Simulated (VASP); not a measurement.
# Ba4Ca (a cell with a defect) in VASP: further runs

The runs below take Ba4Ca (a cell with a defect) through single point, relaxation of the atoms, with r2SCAN.

Everything below comes from runs of VASP 6.6.1. Logs are shortened: lines on timing, memory, paths and dates and some standing lists are left out, and cuts for length are marked.

### 1 The cell of the first run

The cell holds a defect, 15 atoms: a = 12.510 Å, b = 12.510 Å, c = 6.255 Å, α = 90.00°, β = 90.00°, γ = 90.00°.

### 2 Single point, r2SCAN

Contents of POSCAR:

```
Ba4Ca
1.0
   12.5098620000      0.0000000000      0.0000000000
    0.0000000000     12.5098620000      0.0000000000
    0.0000000000      0.0000000000      6.2549310000
Ba Ca
12 3
Direct
    0.0000000000      0.2471116644      0.5000000000
    0.2471116644      0.0000000000      0.5000000000
    0.2472429728      0.2472429728      0.0000000000
    0.0000000000      0.7528883356      0.5000000000
    0.2478671275      0.5000000000      0.5000000000
    0.2472429728      0.7527570272      0.0000000000
    0.5000000000      0.2478671275      0.5000000000
    0.7528883356      0.0000000000      0.5000000000
    0.7527570272      0.2472429728      0.0000000000
    0.5000000000      0.7521328725      0.5000000000
    0.7521328725      0.5000000000      0.5000000000
    0.7527570272      0.7527570272      0.0000000000
    0.0000000000      0.5000000000      0.0000000000
    0.5000000000      0.0000000000      0.0000000000
    0.5000000000      0.5000000000      0.0000000000
```

Contents of INCAR.step1:

```
ALGO = Normal ; EDIFF = 1E-5
ENCUT = 440 ; GGA = PE
GGA_COMPAT = F ; ISMEAR = 1
LASPH = T ; LCHARG = F
LREAL = F ; LWAVE = T
NBANDS = 88 ; NELM = 120
PREC = Accurate ; SIGMA = 0.1
```

Contents of INCAR.step2:

```
ALGO = Normal ; EDIFF = 1E-6
ENCUT = 440 ; GGA_COMPAT = F
ISIF = 2 ; ISMEAR = 1
ISTART = 1 ; LASPH = T
LCHARG = F ; LMIXTAU = T
LREAL = F ; LWAVE = F
METAGGA = R2SCAN ; NBANDS = 88
NELM = 120 ; PREC = Accurate
SIGMA = 0.1
```

Contents of KPOINTS:

```
k-points
0
Gamma
  1 1 2
```

Potentials or basis: VASP PAW PBE potentials, release 64 (Ba_sv, Ca_sv).

Launch:

```bash
$ cat potpaw_PBE.64/Ba_sv/POTCAR potpaw_PBE.64/Ca_sv/POTCAR > POTCAR
$ cp INCAR.step1 INCAR
$ mpirun -np 1 vasp_std > vasp.out
$ cp INCAR.step2 INCAR
$ mpirun -np 1 vasp_std > vasp.out
```

OUTCAR:

```text
EDIFF = 1E-6
   ENCUT = 440
   ISIF = 2
   ISMEAR = 1
   ISTART = 1
   LASPH = T
   LREAL = F
   METAGGA = R2SCAN
   NELM = 120
   PREC = Accurate

 ion  position               nearest neighbor table
   1  0.000  0.247  0.500-   2 4.37   8 4.37   3 4.40   9 4.40   3 4.40   9 4.40   5 4.43  11 4.43

   2  0.247  0.000  0.500-   1 4.37   4 4.37   3 4.40   6 4.40   3 4.40   6 4.40   7 4.43  10 4.43

   3  0.247  0.247  0.000-   1 4.40   2 4.40   1 4.40   2 4.40   5 4.45   7 4.45   5 4.45   7 4.45

   4  0.000  0.753  0.500-   2 4.37   8 4.37   6 4.40  12 4.40   6 4.40  12 4.40  11 4.43   5 4.43

   5  0.248  0.500  0.500-   1 4.43   4 4.43   3 4.45   6 4.45   3 4.45   6 4.45   7 4.46  10 4.46

   6  0.247  0.753  0.000-   2 4.40   4 4.40   2 4.40   4 4.40   5 4.45  10 4.45   5 4.45  10 4.45

   7  0.500  0.248  0.500-   2 4.43   8 4.43   3 4.45   9 4.45   3 4.45   9 4.45   5 4.46  11 4.46

   8  0.753  0.000  0.500-   1 4.37   4 4.37   9 4.40  12 4.40   9 4.40  12 4.40  10 4.43   7 4.43

   9  0.753  0.247  0.000-   1 4.40   8 4.40   1 4.40   8 4.40   7 4.45   7 4.45  11 4.45  11 4.45

  10  0.500  0.752  0.500-   2 4.43   8 4.43   6 4.45  12 4.45   6 4.45  12 4.45  11 4.46   5 4.46

  11  0.752  0.500  0.500-   1 4.43   4 4.43   9 4.45  12 4.45   9 4.45  12 4.45  10 4.46   7 4.46

  12  0.753  0.753  0.000-   4 4.40   8 4.40   4 4.40   8 4.40  10 4.45  11 4.45  10 4.45  11 4.45

  13  0.000  0.500  0.000-
  14  0.500  0.000  0.000-
  15  0.500  0.500  0.000-

  LATTYP: Found a simple tetragonal cell.
 ALAT       =    12.5098620000
 C/A-ratio  =     0.5000000000

  Lattice vectors:

 A1 = (  12.5098620000,   0.0000000000,   0.0000000000)
 A2 = (   0.0000000000,  12.5098620000,   0.0000000000)
 A3 = (   0.0000000000,   0.0000000000,   6.2549310000)

Analysis of symmetry for initial positions (statically):
=====================================================================
 Subroutine PRICEL returns:
 Original cell was already a primitive cell.

 Routine SETGRP: Setting up the symmetry group for a
 simple tetragonal supercell.

 Subroutine GETGRP returns: Found 16 space group operations
 (whereof 16 operations were pure point group operations)
 out of a pool of 16 trial point group operations.

The static configuration has the point symmetry D_4h.

Analysis of symmetry for dynamics (positions and initial velocities):
=====================================================================
 Subroutine PRICEL returns:
 Original cell was already a primitive cell.

 Routine SETGRP: Setting up the symmetry group for a
 simple tetragonal supercell.

 Subroutine GETGRP returns: Found 16 space group operations
 (whereof 16 operations were pure point group operations)
 out of a pool of 16 trial point group operations.

The dynamic configuration has the point symmetry D_4h.

 Subroutine INISYM returns: Found 16 space group operations
 (whereof 16 operations are pure point group operations),
 and found     1 'primitive' translations

----------------------------------------------------------------------------------------

                                     Primitive cell

  volume of cell :     978.8757

  direct lattice vectors                    reciprocal lattice vectors
    12.509862000  0.000000000  0.000000000     0.079936933  0.000000000  0.000000000
     0.000000000 12.509862000  0.000000000     0.000000000  0.079936933  0.000000000
     0.000000000  0.000000000  6.254931000     0.000000000  0.000000000  0.159873866

  length of vectors
    12.509862000 12.509862000  6.254931000     0.079936933  0.079936933  0.159873866

  position of ions in fractional coordinates (direct lattice)
     0.000000000  0.247111664  0.500000000
     0.247111664  0.000000000  0.500000000
     0.247242973  0.247242973  0.000000000
     0.000000000  0.752888336  0.500000000
     0.247867128  0.500000000  0.500000000
     0.247242973  0.752757027  0.000000000
     0.500000000  0.247867128  0.500000000
     0.752888336  0.000000000  0.500000000
     0.752757027  0.247242973  0.000000000
     0.500000000  0.752132872  0.500000000
     0.752132872  0.500000000  0.500000000
     0.752757027  0.752757027  0.000000000
     0.000000000  0.500000000  0.000000000
     0.500000000  0.000000000  0.000000000
     0.500000000  0.500000000  0.000000000

  ion indices of the primitive-cell ions
   primitive index   ion index
                 1           1
                 2           2
                 3           3
                 4           4
                 5           5
                 6           6
                 7           7
                 8           8
                 9           9
                10          10
                11          11
                12          12
                13          13
                14          14
                15          15

----------------------------------------------------------------------------------------

 KPOINTS: k-points

Automatic generation of k-mesh.
 Grid dimensions read from file:
 generate k-points for:    1    1    2

 Generating k-lattice:

  Cartesian coordinates                     Fractional coordinates (reciprocal lattice)
     0.079936933  0.000000000  0.000000000     1.000000000  0.000000000  0.000000000
     0.000000000  0.079936933  0.000000000     0.000000000  1.000000000  0.000000000
     0.000000000  0.000000000  0.079936933     0.000000000  0.000000000  0.500000000

  Length of vectors
     0.079936933  0.079936933  0.079936933

  Shift w.r.t. Gamma in fractional coordinates (k-lattice)
     0.000000000  0.000000000  0.000000000

 Subroutine IBZKPT returns following result:
 ===========================================

 Found      2 irreducible k-points:

 Following reciprocal coordinates:
            Coordinates               Weight
  0.000000  0.000000  0.000000      1.000000
  0.000000  0.000000  0.500000      1.000000
   k-points           NKPTS =      2   k-points in BZ     NKDIM =      2   number of bands    NBANDS=     88
   number of dos      NEDOS =    301   number of ions     NIONS =     15
   total plane-waves  NPLWV = 388800
   dimension x,y,z NGX =    90 NGY =   90 NGZ =   48
   dimension x,y,z NGXF=   180 NGYF=  180 NGZF=   96
   ions per type =              12   3
   NGX,Y,Z   is equivalent  to a cutoff of  11.96, 11.96, 12.76 a.u.
   NGXF,Y,Z  is equivalent  to a cutoff of  23.92, 23.92, 25.52 a.u.
 SYSTEM =  unknown system
   PREC   = accura    normal or accurate (medium, high low for compatibility)
   ISTART =      1    job   : 0-new  1-cont  2-samecut
   ICHARG =      0    charge: 1-file 2-atom 10-const
   ISPIN  =      1    spin polarized calculation?
   LNONCOLLINEAR =      F non collinear calculations
   LSORBIT =      F    spin-orbit coupling
   LASPH  =      T    aspherical Exc in radial PAW
   ENCUT  =  440.0 eV  32.34 Ry    5.69 a.u.  21.40 21.40 10.70*2*pi/ulx,y,z
   NELM   =    120;   NELMIN=  2; NELMDL=  0     # of ELM steps
   EDIFF  = 0.1E-05   stopping-criterion for ELM
   LREAL  =      F    real-space projection
   EDIFFG = 0.1E-04   stopping-criterion for IOM
   NSW    =      0    number of steps for IOM
   IBRION =     -1    ionic relax: 0-MD 1-quasi-New 2-CG
   NFREE  =      0    steps in history (QN), initial steepest desc. (CG)
   ISIF   =      2    stress and relaxation
   ISYM   =      2    0-nonsym 1-usesym 2-fastsym
   POTIM  = 0.5000    time-step for ionic-motion
   TEBEG  =    0.0;   TEEND  =   0.0 temperature during run
   PSTRESS=    0.0 pullay stress
   NELECT =     150.0000    total number of electrons
   NUPDOWN=      -1.0000    fix difference up-down
   EMIN   =  10.00;   EMAX   =-10.00  energy-range for DOS
   EFERMI =   0.00;   METHOD = LEGACY
   ISMEAR =     1;   SIGMA  =   0.10  broadening in eV -4-tet -1-fermi 0-gaus
   EFERMI_NEDOS =   21; number of points for ismear=-14 and -15
   IALGO  =     38    algorithm
   IMIX   =      4    mixing-type and parameters
     AMIX     =   0.40;   BMIX     =  1.00
     AMIX_MAG =   1.60;   BMIX_MAG =  1.00
  volume/ion in A,a.u.               =      65.26       440.39
  Fermi-wavevector in a.u.,A,eV,Ry     =   0.876051  1.655496 10.442000  0.767465
  Thomas-Fermi vector in A             =   1.995807
   LORBIT       =      0    0 simple, 1 ext, 2 COOP (PROOUT), +10 PAW based schemes
   METAGGA = R2SCAN    functional components
   LHFCALC =     F    Hartree Fock is set to
   AEXX    =    0.0000 exact exchange contribution
   IVDW    =     0    specifies the selected vdW correction
   LEPSILON=     F    determine dielectric tensor
   LRPA    =     F    only Hartree local field effects (RPA)
 non-spin polarized calculation
 Methfessel and Paxton  Order N= 1 SIGMA  =   0.10
  energy-cutoff  :      440.00
  volume of cell :      978.88
 maximum number of plane-waves:     20469
 NGX is ok and might be reduce to    90
   NGX = 43   NGY = 43   NGZ = 21

 number of electron     150.0000008 magnetization

 Free energy of the ion-electron system (eV)
  ---------------------------------------------------
  ext. energy  EPLUGINS =         0.00000000
  ---------------------------------------------------
  free energy    TOTEN  =      -337.81759234 eV

  energy without entropy =     -337.79474633  energy(sigma->0) =     -337.80997700

 E-fermi :   1.5435     XC(G=0):  -7.5297

 val. band max:        1.2047129629   @ k =   0.0000   0.0000   0.5000
 cond. band min:       1.5640055310   @ k =   0.0000   0.0000   0.0000
 fundamental gap:      0.3592925681
 Fermi energy:         1.5435269323

 k-point     1 :       0.0000    0.0000    0.0000
  band No.  band energies     occupation
      1     -43.0866      2.00000
      2     -42.9781      2.00000
      3     -42.9781      2.00000
      4     -28.7219      2.00000
      5     -28.7108      2.00000
      6     -28.7108      2.00000
[... 79 lines left out ...]
     86       2.1759     -0.00000
     87       2.3290     -0.00000

 k-point     2 :       0.0000    0.0000    0.5000
  band No.  band energies     occupation
      1     -43.0865      2.00000
      2     -42.9781      2.00000
      3     -42.9781      2.00000
      4     -28.7190      2.00000
      5     -28.7093      2.00000
      6     -28.7093      2.00000
[... 79 lines left out ...]
     86       2.3476     -0.00000
     87       2.3561     -0.00000
 [bands above 87 left out]

------------------------ aborting loop because EDIFF is reached ----------------------------------------

  FORCE on cell =-STRESS in cart. coord.  units (eV):
  Direction    XX          YY          ZZ          XY          YZ          ZX
  --------------------------------------------------------------------------------------
  -------------------------------------------------------------------------------------
  Total       -0.1384223     -0.1384223     -1.1199532      0.0000000      0.0000000      0.0000000
  in kB       -0.2265631     -0.2265631     -1.8330862      0.0000000      0.0000000      0.0000000
  external PRESSURE =      -0.7620708 kB  Pullay stress =       0.0000000 kB

 VOLUME and BASIS-vectors are now :
 -----------------------------------------------------------------------------
  energy-cutoff  :      440.00
  volume of cell :      978.88
      direct lattice vectors                 reciprocal lattice vectors
    12.509862000  0.000000000  0.000000000     0.079936933  0.000000000  0.000000000
     0.000000000 12.509862000  0.000000000     0.000000000  0.079936933  0.000000000
     0.000000000  0.000000000  6.254931000     0.000000000  0.000000000  0.159873866

 POSITION                                       TOTAL-FORCE (eV/Angst)
 -----------------------------------------------------------------------------------
      0.00000      3.09133      3.12747        -0.000000     -0.002802      0.000000
      3.09133      0.00000      3.12747        -0.002802     -0.000000      0.000000
      3.09298      3.09298      0.00000        -0.002437     -0.002437     -0.000000
      0.00000      9.41853      3.12747        -0.000000      0.002802     -0.000000
      3.10078      6.25493      3.12747         0.001353      0.000000     -0.000000
      3.09298      9.41689      0.00000        -0.002437      0.002437     -0.000000
      6.25493      3.10078      3.12747        -0.000000      0.001353      0.000000
      9.41853      0.00000      3.12747         0.002802     -0.000000     -0.000000
      9.41689      3.09298      0.00000         0.002437     -0.002437     -0.000000
      6.25493      9.40908      3.12747        -0.000000     -0.001353     -0.000000
      9.40908      6.25493      3.12747        -0.001353     -0.000000      0.000000
      9.41689      9.41689      0.00000         0.002437      0.002437     -0.000000
      0.00000      6.25493      0.00000        -0.000000      0.000000     -0.000000
      6.25493      0.00000      0.00000        -0.000000      0.000000     -0.000000
      6.25493      6.25493      0.00000        -0.000000      0.000000     -0.000000
 -----------------------------------------------------------------------------------
    total drift:                               -0.000000      0.000000      0.000000

  FREE ENERGIE OF THE ION-ELECTRON SYSTEM (eV)
  ---------------------------------------------------
  free  energy   TOTEN  =      -337.8175923371 eV

  energy  without entropy=     -337.7947463301  energy(sigma->0) =     -337.80997700
```

Wall time 11 min (1 thread of Intel Xeon 6975P-C (Granite Rapids), shared host); peak memory 0.87 GiB.

What came out:

| Quantity | Value |
| --- | --- |
| Free energy | -337.8176 eV |
| Pressure | -0.1 GPa |
| Largest force | 0.003 eV/Å |
| Band gap on the k mesh | zero (filled and empty bands touch) |

Forces in eV/Å, atoms in the order of the input:
```
Ba   0.000 -0.003  0.000
Ba  -0.003  0.000  0.000
Ba  -0.002 -0.002  0.000
Ba   0.000  0.003  0.000
Ba   0.001  0.000  0.000
Ba  -0.002  0.002  0.000
Ba   0.000  0.001  0.000
Ba   0.003  0.000  0.000
Ba   0.002 -0.002  0.000
Ba   0.000 -0.001  0.000
Ba  -0.001  0.000  0.000
Ba   0.002  0.002  0.000
Ca   0.000  0.000  0.000
Ca   0.000  0.000  0.000
Ca   0.000  0.000  0.000
```

Caveat: the k points lie up to 0.50 Å⁻¹ apart; the PAW data sets were made with another functional, which shifts forces and pressure a little; spin-orbit coupling is left out, which moves the levels of the heavy elements.

### 3 Relaxation of the atoms, r2SCAN

Contents of POSCAR:

```
Ba4Ca
1.0
   12.5098620000      0.0000000000      0.0000000000
    0.0000000000     12.5098620000      0.0000000000
    0.0000000000      0.0000000000      6.2549310000
Ba Ca
12 3
Direct
    0.0000000000      0.2500000000      0.5000000000
    0.2500000000      0.0000000000      0.5000000000
    0.2500000000      0.2500000000      0.0000000000
    0.0000000000      0.7500000000      0.5000000000
    0.2500000000      0.5000000000      0.5000000000
    0.2500000000      0.7500000000      0.0000000000
    0.5000000000      0.2500000000      0.5000000000
    0.7500000000      0.0000000000      0.5000000000
    0.7500000000      0.2500000000      0.0000000000
    0.5000000000      0.7500000000      0.5000000000
    0.7500000000      0.5000000000      0.5000000000
    0.7500000000      0.7500000000      0.0000000000
    0.0000000000      0.5000000000      0.0000000000
    0.5000000000      0.0000000000      0.0000000000
    0.5000000000      0.5000000000      0.0000000000
```

Contents of INCAR.step1:

```
ALGO     = Normal         # electronic algorithm
EDIFF    = 1E-5           # SCF threshold, eV
EDIFFG   = -0.01          # ionic threshold
ENCUT    = 500            # plane-wave cutoff, eV
GGA      = PE             # functional
GGA_COMPAT= False        
IBRION   = 2              # ionic algorithm
ISMEAR   = 1              # smearing method
LASPH    = True           # aspherical terms in the spheres
LCHARG   = False          # write CHGCAR
LREAL    = False          # projectors in reciprocal space
LWAVE    = True           # write WAVECAR
NCORE    = 4            
NELM     = 120            # most SCF steps
NELMIN   = 4            
NSW      = 100            # ionic steps
PREC     = Accurate       # precision mode
SIGMA    = 0.1            # smearing width, eV
```

Contents of INCAR.step2:

```
ALGO     = Normal         # electronic algorithm
EDIFF    = 1E-7           # SCF threshold, eV
EDIFFG   = -0.02          # ionic threshold
ENCUT    = 500            # plane-wave cutoff, eV
GGA_COMPAT= False        
IBRION   = 2              # ionic algorithm
ISIF     = 2              # what is computed and relaxed
ISMEAR   = 1              # smearing method
ISTART   = 1            
LASPH    = True           # aspherical terms in the spheres
LCHARG   = False          # write CHGCAR
LMIXTAU  = True         
LREAL    = False          # projectors in reciprocal space
LWAVE    = False          # write WAVECAR
METAGGA  = R2SCAN         # meta-GGA
NCORE    = 4            
NELM     = 120            # most SCF steps
NELMIN   = 4            
NSW      = 45             # ionic steps
PREC     = Accurate       # precision mode
SIGMA    = 0.1            # smearing width, eV
```

KPOINTS is that of step 2.

Potentials or basis: VASP PAW PBE potentials, release 64 (Ba_sv, Ca_sv).

Launch:

```bash
$ cat potpaw_PBE.64/Ba_sv/POTCAR potpaw_PBE.64/Ca_sv/POTCAR > POTCAR
$ cp INCAR.step1 INCAR
$ mpirun -np 4 vasp_std > vasp.out
$ cp INCAR.step2 INCAR
$ mpirun -np 4 vasp_std > vasp.out
```

Run time: 33 min. Hardware: 4 MPI ranks of Intel Xeon Platinum 8559C (Emerald Rapids), shared host; peak memory 0.47 GiB.

Results (log left out):

* Free energy: -337.8205 eV
* Energy gained by relaxing: 0.7 meV/atom
* Ionic steps: 6
* Pressure after relaxing: -0.1 GPa
* Largest force after relaxing: 0.011 eV/Å
* Band gap on the k mesh: zero (filled and empty bands touch)

Forces on the atoms (eV/Å):
```
Ba   0.000  0.011  0.000
Ba   0.011  0.000  0.000
Ba  -0.004 -0.004  0.000
Ba   0.000 -0.011  0.000
Ba  -0.011  0.000  0.000
Ba  -0.004  0.004  0.000
Ba   0.000 -0.011  0.000
Ba  -0.011  0.000  0.000
Ba   0.004 -0.004  0.000
Ba   0.000  0.011  0.000
Ba   0.011  0.000  0.000
Ba   0.004  0.004  0.000
Ca   0.000  0.000  0.000
Ca   0.000  0.000  0.000
Ca   0.000  0.000  0.000
```

Stress tensor (GPa, compression positive):
```
-0.03  0.00  0.00
 0.00 -0.03  0.00
 0.00  0.00 -0.19
```

Step by step:
```csv
step,energy change (eV),largest force (eV/Å),pressure (GPa)
1,0.0000,0.0514,-0.05
2,-0.0011,0.0489,-0.05
3,-0.0039,0.0413,-0.05
4,-0.0079,0.0259,-0.07
5,-0.0097,0.0224,-0.08
6,-0.0101,0.0108,-0.08
```

Final structure:
```cif
data_structure
_symmetry_space_group_name_H-M 'P 1'
_symmetry_Int_Tables_number 1
_cell_length_a 12.5099
_cell_length_b 12.5099
_cell_length_c 6.2549
_cell_angle_alpha 90.000
_cell_angle_beta 90.000
_cell_angle_gamma 90.000
_cell_volume 978.88
loop_
_atom_site_label
_atom_site_type_symbol
_atom_site_fract_x
_atom_site_fract_y
_atom_site_fract_z
_atom_site_occupancy
Ba1 Ba 0.00000 0.24652 0.50000 1
Ba2 Ba 0.24652 0.00000 0.50000 1
Ba3 Ba 0.24740 0.24740 0.00000 1
Ba4 Ba 0.00000 0.75348 0.50000 1
Ba5 Ba 0.24817 0.50000 0.50000 1
Ba6 Ba 0.24740 0.75260 0.00000 1
Ba7 Ba 0.50000 0.24817 0.50000 1
Ba8 Ba 0.75348 0.00000 0.50000 1
Ba9 Ba 0.75260 0.24740 0.00000 1
Ba10 Ba 0.50000 0.75183 0.50000 1
Ba11 Ba 0.75183 0.50000 0.50000 1
Ba12 Ba 0.75260 0.75260 0.00000 1
Ca1 Ca 0.00000 0.50000 0.00000 1
Ca2 Ca 0.50000 0.00000 0.00000 1
Ca3 Ca 0.50000 0.50000 0.00000 1
```

Levels at points of the mesh, in eV from the Fermi level:
| k point | band 71 | band 72 | band 73 | band 74 | band 75 | band 76 | band 77 | band 78 |
| --- | --- | --- | --- | --- | --- | --- | --- | --- |
| (0.00, 0.00, 0.00) | -0.59 | -0.48 | -0.37 | -0.37 | 0.02 | 0.02 | 0.03 | 0.11 |
| (0.00, 0.00, 0.50) | -0.77 | -0.46 | -0.46 | -0.36 | -0.34 | 0.06 | 0.06 | 0.19 |

Caveat: the k points lie up to 0.50 Å⁻¹ apart; the PAW data sets were made with another functional, which shifts forces and pressure a little; spin-orbit coupling is left out, which moves the levels of the heavy elements.

The gap in the log of VASP goes by the Fermi energy; the results here count the filled bands.